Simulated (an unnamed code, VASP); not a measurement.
# Cross-check of TiS2 between VASP and the unnamed code

One calculation is typed for both programs; each brings its own data sets. How far apart do they land? The cell is taken from a series of runs on this material, whose earlier steps may have relaxed, scaled, displaced or heated it; both programs get it as it stands.

Calculated with the unnamed code; plane waves, with VASP 6.6.1 beside it; PBEsol with D3(BJ).

## 1. Set-up

It takes space group P-3m1 (No. 164, trigonal). The conventional cell has a = 3.280 Å, b = 3.280 Å, c = 5.292 Å, α = 90.00°, β = 90.00°, γ = 120.00°. Nearest to S lie 3 Ti at 2.38 Å. Ti has 6 S at 2.38 Å nearest. Farther neighbours and most contacts between anions are not listed.

Coordinates:

```xyz
3
Lattice="3.2802 0.0000 0.0000 -1.6401 2.8408 0.0000 0.0000 0.0000 5.2921" Properties=species:S:1:pos:R:3 pbc="T T T"
S     0.0000    1.8938    1.4385
S     1.6401    0.9469    3.8536
Ti    0.0000    0.0000    0.0000
```

## 2. VASP: zone-centre phonons, PBEsol with D3(BJ)

Second derivatives magnify differences that forces hide, and they need a tight electronic threshold.

Lines of VASP's logs that name or quote its potential files are left out.

File INCAR:

```
SYSTEM = TiS2
PREC = Accurate
ENCUT = 500
EDIFF = 1E-08
NELM = 120
ISMEAR = 1
SIGMA = 0.2
LREAL = .FALSE.
ALGO = Normal
GGA = PS
IVDW = 12
NBANDS = 18
LASPH = .TRUE.
LORBIT = 11
LWAVE = .FALSE.
LCHARG = .FALSE.
ISIF = 2
IBRION = 6
NFREE = 2
POTIM = 0.015
NSW = 1
GGA_COMPAT = .FALSE.
KPAR = 2
```

File POSCAR:

```
TiS2
1.0
    3.2802295368      0.0000000000      0.0000000000
   -1.6401147684      2.8407621091      0.0000000000
    0.0000000000      0.0000000000      5.2921027795
S Ti
2 1
Direct
    0.3333333333      0.6666666667      0.2718244251
    0.6666666667      0.3333333333      0.7281755749
    0.0000000000      0.0000000000      0.0000000000
```

File KPOINTS:

```
Automatic mesh
0
Gamma
15 15 8
0 0 0
```

PAW data sets: S and Ti_sv (PBE family, release 64).

Command:

```console
$ mpirun -np 2 vasp_std
```

Numbers of over 12 decimals in the logs are rounded to 6 here.

The log of the run:

```text
[banner, memory and clock lines left out]
running    2 mpi-ranks, on    1 nodes
 distrk:  each k-point on    1 cores,    2 groups
 distr:  one band on    1 cores,    1 groups

 POSCAR found type information on POSCAR S Ti
 POSCAR found :  2 types and       3 ions
|                                                                             |
|               ----> ADVICE to this user running VASP <----                  |
|                                                                             |
|     You enforced a specific xc type in the INCAR file but a different       |
|     [... a line on the potential file left out ...]
|     I HOPE YOU KNOW WHAT YOU ARE DOING!                                     |
|                                                                             |

 LDA part: xc-table for (Slater+PW92), standard interpolation
 POSCAR, INCAR and KPOINTS ok, starting setup
 FFT: planning ... GRIDC
 FFT: planning ... GRID_SOFT
 FFT: planning ... GRID
 WAVECAR not read
 entering main loop
       N       E                     dE             d eps       ncg     rms          rms(c)
DAV:   1     0.206671055753E+03    0.20667E+03   -0.11607E+04  6920   0.134E+03
DAV:   2    -0.334092616232E+01   -0.21001E+03   -0.20445E+03  7252   0.354E+02
DAV:   3    -0.234430772958E+02   -0.20102E+02   -0.19581E+02  9864   0.102E+02
DAV:   4    -0.242135733838E+02   -0.77050E+00   -0.76891E+00  9026   0.187E+01
DAV:   5    -0.242396361623E+02   -0.26063E-01   -0.26056E-01 10298   0.327E+00    0.160E+01
DAV:   6    -0.220504418772E+02    0.21892E+01   -0.27840E+01  8466   0.457E+01    0.100E+01
DAV:   7    -0.212787075886E+02    0.77173E+00   -0.13960E+01  8866   0.282E+01    0.605E+00
DAV:   8    -0.210913494649E+02    0.18736E+00   -0.22672E+00  8358   0.127E+01    0.219E+00
DAV:   9    -0.210600840077E+02    0.31265E-01   -0.27347E-01  8586   0.445E+00    0.643E-01
DAV:  10    -0.210606338281E+02   -0.54982E-03   -0.13680E-02  8044   0.976E-01    0.263E-01
DAV:  11    -0.210611270013E+02   -0.49317E-03   -0.36272E-03  9488   0.454E-01    0.245E-01
DAV:  12    -0.210605437184E+02    0.58328E-03   -0.16839E-03  9252   0.305E-01    0.866E-02
DAV:  13    -0.210605094712E+02    0.34247E-04   -0.28911E-04  8802   0.132E-01    0.252E-02
DAV:  14    -0.210605062545E+02    0.32168E-05   -0.24178E-05  7582   0.328E-02    0.844E-03
DAV:  15    -0.210605063218E+02   -0.67348E-07   -0.11119E-06  9904   0.723E-03    0.244E-03
DAV:  16    -0.210605064710E+02   -0.14920E-06   -0.18291E-07  7822   0.408E-03    0.115E-03
DAV:  17    -0.210605064878E+02   -0.16780E-07   -0.56092E-08  7108   0.190E-03    0.713E-04
DAV:  18    -0.210605064693E+02    0.18512E-07   -0.26635E-09  4208   0.478E-04    0.236E-04
DAV:  19    -0.210605064639E+02    0.53392E-08   -0.46051E-10  4042   0.223E-04
   1 F= -.22226732E+02 E0= -.22226945E+02  d E =0.639977E-03
[... from here on, the cycles between the ionic steps are left out ...]
   2 F= -.22226182E+02 E0= -.22226395E+02  d E =0.638811E-03
   3 F= -.22226182E+02 E0= -.22226395E+02  d E =0.638801E-03
   4 F= -.22225475E+02 E0= -.22225668E+02  d E =0.577971E-03
   5 F= -.22225315E+02 E0= -.22225557E+02  d E =0.724411E-03
   6 F= -.22226220E+02 E0= -.22226435E+02  d E =0.645186E-03
   7 F= -.22226220E+02 E0= -.22226435E+02  d E =0.645224E-03
   8 F= -.22224809E+02 E0= -.22225031E+02  d E =0.668597E-03
 Finite differences progress:
  Degree of freedom:   4/  4
  Displacement:        1/  2
  Total:               7/  8
 bond charge predicted
       N       E                     dE             d eps       ncg     rms          rms(c)
DAV:   1    -0.210309855290E+02    0.27599E-01   -0.25223E+00  8850   0.368E+01    0.446E-01
DAV:   2    -0.210584529832E+02   -0.27467E-01   -0.30500E-01  6914   0.462E+00    0.205E-01
DAV:   3    -0.210586520100E+02   -0.19903E-03   -0.57282E-03  9008   0.678E-01    0.122E-01
DAV:   4    -0.210586173769E+02    0.34633E-04   -0.12701E-03  8852   0.288E-01    0.812E-02
DAV:   5    -0.210585826314E+02    0.34746E-04   -0.29852E-04  8976   0.144E-01    0.331E-02
DAV:   6    -0.210585842896E+02   -0.16582E-05   -0.17458E-05  8596   0.344E-02    0.210E-02
DAV:   7    -0.210585841373E+02    0.15231E-06   -0.26529E-06  8416   0.124E-02    0.648E-03
DAV:   8    -0.210585841462E+02   -0.88621E-08   -0.70475E-07  8570   0.627E-03    0.147E-03
DAV:   9    -0.210585841244E+02    0.21728E-07   -0.12814E-07  8050   0.279E-03    0.165E-03
DAV:  10    -0.210585841231E+02    0.13615E-08   -0.73122E-09  4298   0.592E-04
   9 F= -.22224808E+02 E0= -.22225031E+02  d E =0.668610E-03
 Finite differences progress:
  Degree of freedom:   4/  4
  Displacement:        2/  2
  Total:               8/  8
```

From OUTCAR (step 2):

```text
ion  position               nearest neighbor table
   1  0.333  0.667  0.272-   3 2.38   3 2.38   3 2.38
   2  0.667  0.333  0.728-   3 2.38   3 2.38   3 2.38
   3  0.000  0.000  0.000-   1 2.38   2 2.38   1 2.38   2 2.38   2 2.38   1 2.38

  LATTYP: Found a hexagonal cell.
 ALAT       =     3.2802295368
 C/A-ratio  =     1.6133330671

 Subroutine GETGRP returns: Found 12 space group operations
 (whereof 12 operations were pure point group operations)

The static configuration has the point symmetry D_3d.

 Found    192 irreducible k-points:

   k-points           NKPTS =    192   k-points in BZ     NKDIM =    192   number of bands    NBANDS=     18

   dimension x,y,z NGX =    24 NGY =   24 NGZ =   40
   dimension x,y,z NGXF=    48 NGYF=   48 NGZF=   80

   ENCUT  =  500.0 eV  36.75 Ry    6.06 a.u.   5.98  5.98  9.65*2*pi/ulx,y,z

   NELECT =      24.0000    total number of electrons

 k-points in reciprocal lattice and weights: Automatic mesh
   0.00000000  0.00000000  0.00000000       0.001
   0.06666667  0.00000000  0.00000000       0.003
   0.13333333  0.00000000  0.00000000       0.003
   0.20000000  0.00000000  0.00000000       0.003
   0.26666667  0.00000000  0.00000000       0.003
   0.33333333 -0.00000000  0.00000000       0.003
   0.40000000  0.00000000  0.00000000       0.003
   0.46666667  0.00000000  0.00000000       0.003
   0.06666667  0.06666667  0.00000000       0.003
[...]
0.33333333  0.26666667  0.50000000       0.007
   0.33333333  0.33333333  0.50000000       0.001

 Edisp (eV)   -1.16622

 average (electrostatic) potential at core
       1 -84.1561       2 -84.2039       3 -73.9049

 E-fermi :   7.1618

 k-point     1 :       0.0000    0.0000    0.0000
  band No.  band energies     occupation
    ...
      5      -7.3507      2.00000
      6      -4.9584      2.00000
      7       0.8929      2.00000
      8       4.4243      2.00000
      9       4.4243      2.00000
     10       7.5580     -0.01699
     11       7.5580     -0.01699
     12       7.7281     -0.00046
     13       7.8284     -0.00003
     14       7.8284     -0.00003
    ...

 k-point     2 :       0.0667    0.0000    0.0000
  band No.  band energies     occupation
    ...
      7       0.9684      2.00000
      8       4.3103      2.00000
      9       4.4441      2.00000
     10       6.9299      2.06949
     11       7.1607      1.00957
     12       7.6454     -0.00331
     13       7.9113     -0.00000
     14       8.1825     -0.00000
     15       8.2325     -0.00000
     16      10.6444     -0.00000
    ...

 k-point     3 :       0.1333    0.0000    0.0000
  band No.  band energies     occupation
    ...
      7       1.1898      2.00000
      8       4.0205      2.00000
      9       4.4964      2.00000
     10       5.9329      2.00000
     11       6.6699      2.00277
     12       7.3279      0.00505
     13       7.8260     -0.00003
     14       8.5239     -0.00000
     15       8.5334     -0.00000
     16      10.7195     -0.00000
    ...

 Edisp (eV)   -1.16622

  Total       0.38046     0.38046     0.40788     0.00000     0.00000     0.00000
  in kB      12.36090    12.36090    13.25193     0.00000     0.00000     0.00000
  external pressure =       12.66 kB  Pullay stress =        0.00 kB

  energy-cutoff  :      500.00
  volume of cell :       49.31
      direct lattice vectors                 reciprocal lattice vectors
     3.280229537  0.000000000  0.000000000     0.304856715  0.176009106  0.000000000
    -1.640114768  2.840762109  0.000000000     0.000000000  0.352018213  0.000000000
     0.000000000  0.000000000  5.292102780     0.000000000  0.000000000  0.188960805

 POSITION                                       TOTAL-FORCE (eV/Angst)
 -----------------------------------------------------------------------------------
     -0.00000      1.89384      1.43852         0.000000      0.000000     -0.122334
      1.64011      0.94692      3.85358        -0.000000     -0.000000     -0.134246
      0.00000      0.00000     -0.01500         0.000000      0.000000      0.256581
 -----------------------------------------------------------------------------------
    total drift:                                0.000001      0.000000     -0.000074

  FREE ENERGIE OF THE ION-ELECTRON SYSTEM (eV)
  ---------------------------------------------------
  free  energy   TOTEN  =       -22.2248084922 eV

  energy  without entropy=      -22.2254771025  energy(sigma->0) =      -22.22503136

 Eigenvectors and eigenvalues of the dynamical matrix
 ----------------------------------------------------

   1 f  =   12.349415 THz    77.593662 2PiTHz  411.932137 cm-1    51.073053 meV
             X         Y         Z           dx          dy          dz
     -0.000000  1.893841  1.438523     0.000000   -0.000000    0.462335
      1.640115  0.946921  3.853580     0.000000   -0.000000    0.462335
      0.000000  0.000000  0.000000    -0.000000    0.000000   -0.756632

   2 f  =   10.767525 THz    67.654358 2PiTHz  359.165989 cm-1    44.530887 meV
             X         Y         Z           dx          dy          dz
     -0.000000  1.893841  1.438523    -0.000000    0.000000   -0.707107
      1.640115  0.946921  3.853580    -0.000000   -0.000000    0.707107
      0.000000  0.000000  0.000000     0.000000    0.000000   -0.000000

   3 f  =    7.561673 THz    47.511394 2PiTHz  252.230268 cm-1    31.272553 meV
             X         Y         Z           dx          dy          dz
     -0.000000  1.893841  1.438523     0.707107    0.000013   -0.000000
      1.640115  0.946921  3.853580    -0.707107   -0.000013    0.000000
      0.000000  0.000000  0.000000     0.000000   -0.000000   -0.000000

   4 f  =    7.561673 THz    47.511394 2PiTHz  252.230268 cm-1    31.272553 meV
             X         Y         Z           dx          dy          dz
     -0.000000  1.893841  1.438523     0.000013   -0.707107   -0.000000
      1.640115  0.946921  3.853580    -0.000013    0.707107    0.000000
      0.000000  0.000000  0.000000    -0.000000   -0.000000   -0.000000

   5 f  =    6.369658 THz    40.021743 2PiTHz  212.468927 cm-1    26.342778 meV
             X         Y         Z           dx          dy          dz
     -0.000000  1.893841  1.438523    -0.462165   -0.000001   -0.000000
      1.640115  0.946921  3.853580    -0.462165   -0.000001    0.000000
      0.000000  0.000000  0.000000     0.756841    0.000002    0.000000

   6 f  =    6.369658 THz    40.021743 2PiTHz  212.468927 cm-1    26.342778 meV
             X         Y         Z           dx          dy          dz
     -0.000000  1.893841  1.438523    -0.000001    0.462165   -0.000000
      1.640115  0.946921  3.853580    -0.000001    0.462165   -0.000000
      0.000000  0.000000  0.000000     0.000002   -0.756841   -0.000000

   7 f/i=    0.000674 THz     0.004234 2PiTHz    0.022480 cm-1     0.002787 meV
             X         Y         Z           dx          dy          dz
     -0.000000  1.893841  1.438523     0.000000    0.000000    0.535020
      1.640115  0.946921  3.853580     0.000000    0.000000    0.535020
      0.000000  0.000000  0.000000     0.000000    0.000000    0.653841

   8 f/i=    0.001685 THz     0.010588 2PiTHz    0.056212 cm-1     0.006969 meV
             X         Y         Z           dx          dy          dz
     -0.000000  1.893841  1.438523    -0.322433   -0.427131    0.000000
      1.640115  0.946921  3.853580    -0.322433   -0.427131    0.000000
      0.000000  0.000000  0.000000    -0.393787   -0.521655    0.000000

   9 f/i=    0.001685 THz     0.010588 2PiTHz    0.056212 cm-1     0.006969 meV
             X         Y         Z           dx          dy          dz
     -0.000000  1.893841  1.438523     0.427131   -0.322433    0.000000
      1.640115  0.946921  3.853580     0.427131   -0.322433    0.000000
      0.000000  0.000000  0.000000     0.521655   -0.393787    0.000000

 ELASTIC MODULI CONTR FROM IONIC RELAXATION (kBar)
 Direction    XX          YY          ZZ          XY          YZ          ZX
 --------------------------------------------------------------------------------
 XX        -458.9111   -298.8221   -643.5025      0.0000    245.7250     -0.0000
 YY        -298.8221   -458.9111   -643.5025     -0.0000   -245.7250      0.0000
 ZZ        -643.5025   -643.5025  -1092.9847     -0.0000     -0.0000      0.0000
 XY           0.0000     -0.0000     -0.0000    -80.0445     -0.0000    245.7250
 YZ         245.7250   -245.7250     -0.0000     -0.0000   -754.3402      0.0000
 ZX          -0.0000      0.0000      0.0000    245.7250      0.0000   -754.3401
 --------------------------------------------------------------------------------

 total charge
# of ion       s       p       d       tot
------------------------------------------
    1        1.354   2.360   0.000   3.714
    2        1.354   2.360   0.000   3.714
    3        2.200   6.221   1.910  10.331
--------------------------------------------------
tot          4.908  10.940   1.910  17.758

[... 3 further parts left out ...]
```

Levels, forces or a CONTCAR printed for this step are those of its last displaced cell, not of the structure at rest.

(Part 1 of 2 ends here.)

[Lines on the potential files, build, host, timing and source positions are cut from VASP's logs without a mark.]

[Logs are printed without paths, hosts, clocks, repeated set-up lines and the standing remarks that a program may print on its own settings, such as how far it seeks lower states.]

[Hosts, paths, dates, database ids (printed as entryN), source tags and the programs' standing remarks are cut or masked in the printed files.]

[VASP runs that did not converge can be left out without a line of their own.]
